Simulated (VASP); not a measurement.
# Formation energies of fluorides

Wanted: formation energies of MgF2, CaF2 and CuF2 on one footing.

Method: r2SCAN; plane waves and PAW (Mg, F), in the first sound run; inputs show where later runs differ, in VASP 6.6.1.

Report form: the programs' logs are mostly left out.

### 1. Starting point

Symmetry: P4_2/mnm, No. 136, tetragonal system. Conventional cell: a = 4.621 Å, b = 4.621 Å, c = 3.016 Å, α = 90.00°, β = 90.00°, γ = 90.00°. Nearest to Mg lie 6 F at 1.98 Å. F has 3 Mg at 1.98 Å nearest. Farther neighbours and most contacts between anions are not listed.

Coordinates:

```
Mg F
1.0
     4.62130    0.00000    0.00000
     0.00000    4.62130    0.00000
     0.00000    0.00000    3.01590
Mg F
2 4
Direct
  0.00000 0.00000 0.00000
  0.50000 0.50000 0.50000
  0.30280 0.30280 0.00000
  0.19720 0.80280 0.50000
  0.69720 0.69720 0.00000
  0.80280 0.19720 0.50000
```

### 2. Relax the crystal, r2SCAN

One member in full, MgF2: cell and atoms relax.

Level: r2SCAN; plane waves and PAW (Mg, F).

Input file INCAR:

```
SYSTEM = MgF2
PREC = Accurate
ENCUT = 520
EDIFF = 1E-07
NELM = 120
ISMEAR = 1
SIGMA = 0.1
LREAL = .FALSE.
ALGO = Normal
METAGGA = R2SCAN
LASPH = .TRUE.
NBANDS = 22
LORBIT = 11
LWAVE = .FALSE.
LCHARG = .FALSE.
KPAR = 2
IBRION = 2
NSW = 40
ISIF = 3
EDIFFG = -0.01
POTIM = 0.4
```

Input file POSCAR:

```
MgF2
1.0
    4.6213000000      0.0000000000      0.0000000000
    0.0000000000      4.6213000000      0.0000000000
    0.0000000000      0.0000000000      3.0159000000
Mg F
2 4
Direct
    0.0000000000      0.0000000000      0.0000000000
    0.5000000000      0.5000000000      0.5000000000
    0.3028000000      0.3028000000      0.0000000000
    0.1972000000      0.8028000000      0.5000000000
    0.6972000000      0.6972000000      0.0000000000
    0.8028000000      0.1972000000      0.5000000000
```

Input file KPOINTS:

```
Automatic mesh
0
Gamma
7 7 11
0 0 0
```

The projector-augmented-wave data sets are Mg and F (PBE family, release 64).

The run is started by

```console
$ mpirun -np 2 vasp_std
```

Wall time 3 min (2 MPI ranks of Intel Xeon 6975P-C (Granite Rapids), shared host); peak memory 0.44 GiB.

This run gave:

* energy(sigma→0) of the program: -43.8361 eV
* stress, compression positive: xx, yy, zz 0.02, 0.02, 0.04 GPa
* volume: 64.344 Å³
* ionic steps: 5

### 3. Density of states, r2SCAN

Tetrahedra on a denser mesh give the density of states; the gap in the table is that of the relaxation mesh.

Level: r2SCAN; plane waves and PAW (Mg, F).

Input file INCAR:

```
SYSTEM = MgF2
PREC = Accurate
ENCUT = 520
EDIFF = 1E-06
NELM = 100
ISMEAR = -5
SIGMA = 0.1
LREAL = .FALSE.
ALGO = Normal
METAGGA = R2SCAN
LASPH = .TRUE.
NBANDS = 32
LORBIT = 11
LWAVE = .FALSE.
LCHARG = .FALSE.
KPAR = 2
NEDOS = 2001
```

Input file POSCAR:

```
MgF2
1.0
    4.6050355634      0.0000000000      0.0000000000
    0.0000000000      4.6050355634      0.0000000000
    0.0000000000      0.0000000000      3.0341970751
Mg F
2 4
Direct
    0.0000000000      0.0000000000      0.0000000000
    0.5000000000      0.5000000000      0.5000000000
    0.3027055757      0.3027055757      0.0000000000
    0.1972944243      0.8027055757      0.5000000000
    0.6972944243      0.6972944243      0.0000000000
    0.8027055757      0.1972944243      0.5000000000
```

Input file KPOINTS:

```
Automatic mesh
0
Gamma
10 10 15
0 0 0
```

The run is started by

```console
$ mpirun -np 2 vasp_std
```

It took 3.3 min on 2 MPI ranks; peak memory 0.71 GiB.

Read from the output:

| Property | Result |
| --- | --- |
| energy(sigma→0) of the program | -43.8361 eV |

The run ends at a pressure of 0.03 GPa, with forces up to 0.0087 eV/Å.

### 4. Reference F2, r2SCAN

Level: r2SCAN; plane waves and PAW (F).

System, named by how it was started: F2. The cell holds 2 atoms: 2 F. Cell: a = 11.000 Å, b = 11.500 Å, c = 14.000 Å, α = 90.0°, β = 90.0°, γ = 90.0°. Vacuum lies along a, b and c.

Input file INCAR:

```
SYSTEM = F
PREC = Accurate
ENCUT = 520
EDIFF = 1E-06
NELM = 120
ISMEAR = 0
SIGMA = 0.01
LREAL = .FALSE.
ALGO = Normal
METAGGA = R2SCAN
LASPH = .TRUE.
NBANDS = 13
LORBIT = 11
LWAVE = .FALSE.
LCHARG = .FALSE.
NCORE = 2
IBRION = 2
NSW = 20
ISIF = 2
EDIFFG = -0.03
POTIM = 0.4
MAXMIX = 40
ISYM = 0
```

Input file POSCAR:

```
F
1.0
   11.0000000000      0.0000000000      0.0000000000
    0.0000000000     11.5000000000      0.0000000000
    0.0000000000      0.0000000000     14.0000000000
F
2
Direct
    0.5000000000      0.5000000000      0.4496428600
    0.5000000000      0.5000000000      0.5503571400
```

Input file KPOINTS:

```
Automatic mesh
0
Gamma
1 1 1
0 0 0
```

PAW data sets: F (PBE family, release 64).

The run is started by

```console
$ mpirun -np 2 vasp_gam
```

It took 81 s on 2 MPI ranks; peak memory 1.6 GiB.

This run gave:

```
energy(sigma→0) of the program : -6.1367 eV
ionic steps                    : 1
```

### 5. Reference Mg, r2SCAN

This step took 2 runs in a row; the last is shown.

Level: r2SCAN; plane waves and PAW (Mg).

System, named by how it was started: Mg. The structure is hexagonal, space group P6_3/mmc (No. 194). The conventional cell has a = 3.186 Å, b = 3.186 Å, c = 5.092 Å, α = 90.00°, β = 90.00°, γ = 120.00°. Mg has 12 Mg at 3.14 to 3.19 Å nearest.

Input file INCAR:

```
SYSTEM = Mg
PREC = Accurate
ENCUT = 520
EDIFF = 1E-07
NELM = 120
ISMEAR = 1
SIGMA = 0.15
LREAL = .FALSE.
ALGO = Normal
METAGGA = R2SCAN
LASPH = .TRUE.
NBANDS = 8
LORBIT = 11
LWAVE = .FALSE.
LCHARG = .FALSE.
KPAR = 2
IBRION = 2
NSW = 40
ISIF = 3
EDIFFG = -0.005
POTIM = 0.4
```

Input file POSCAR:

```
Mg
1.0
    3.1863046501      0.0000000000      0.0000000000
   -1.5931523251      2.7594207712      0.0000000000
    0.0000000000      0.0000000000      5.0919698369
Mg
2
Direct
    0.0000000000      0.0000000000      0.0000000000
    0.3333333333      0.6666666667      0.5000000000
```

Input file KPOINTS:

```
Automatic mesh
0
Gamma
15 15 8
0 0 0
```

Potentials, in the order of the species: Mg (PBE family, release 64).

The run is started by

```console
$ mpirun -np 2 vasp_std
```

Run time: 25 s. Hardware: 2 MPI ranks; peak memory 0.36 GiB; 49 s of CPU time.

This run gave:

```
energy(sigma→0) of the program : -8.2983 eV
stress, compression positive   : xx, yy, zz 0.01, 0.01, 0.01 GPa
volume                         : 44.770 Å³
ionic steps                    : 1
```

By hand, from the ends of the relaxations: [-43.8361 − 2 × (-4.1491) − 4 × (-3.0683)] / 6 = -3.877 eV/atom.

### 6. The table

The other members went through these steps as far as the tables show, with one cutoff, and the other elements were relaxed alike; 20 runs are not shown, of which 5 ended short or failed. The session took 11 core hours (wall time by ranks) on a shared machine.

Left out, since the last relaxation ended short or, for a magnet, lost its moment: YF3 (Pnma) and InF3 (R-3c). Begun without a formation energy, since its run or a reference did not finish: HfF4 (C2/c).

| compound | space group | atoms | volume (Å³/atom) | formation energy (eV/atom) | gap on the mesh (eV) |
| --- | --- | --- | --- | --- | --- |
| MgF2 | P4_2/mnm | 6 | 10.724 | -3.877 | 8.108 |
| CaF2 | Fm-3m | 3 | 13.511 | -4.261 | 7.976 |
| CuF2 | P2_1/c | 6 | 11.371 | -1.713 | 0.000 |

### 7. Results

| Item | Value |
| --- | --- |
| MgF2 (P4_2/mnm) | -3.88 eV/atom |
| CaF2 (Fm-3m) | -4.26 eV/atom |
| CuF2 (P2_1/c) | -1.71 eV/atom |

In words: CaF2 has the lowest formation energy per atom (-4.26 eV) and CuF2 the highest (-1.71 eV). The binding of the gas molecule carries an error of the functional, which shifts each formation energy in step with its share of that element. Elements and compounds start from ASE's table, typed cells or database entries, forms which need not be the lowest. CuF2 ran without spin polarisation or a Hubbard term, though open d shells in such compounds tend to order magnetically and open a gap. Static energies: no zero-point or thermal terms. The meshes of the relaxations leave a few meV per atom open.

[Lines on the potential files, build, host, timing and source positions are cut from VASP's logs without a mark.]

[Logs are printed without paths, hosts, clocks, repeated set-up lines and the standing remarks that a program may print on its own settings, such as how far it seeks lower states.]

[Hosts, paths, dates, database ids (printed as entryN), source tags and the programs' standing remarks are cut or masked in the printed files.]

[In band tables of VASP the shares of atoms and orbitals are scaled to a sum of 1 inside the atoms' spheres.]
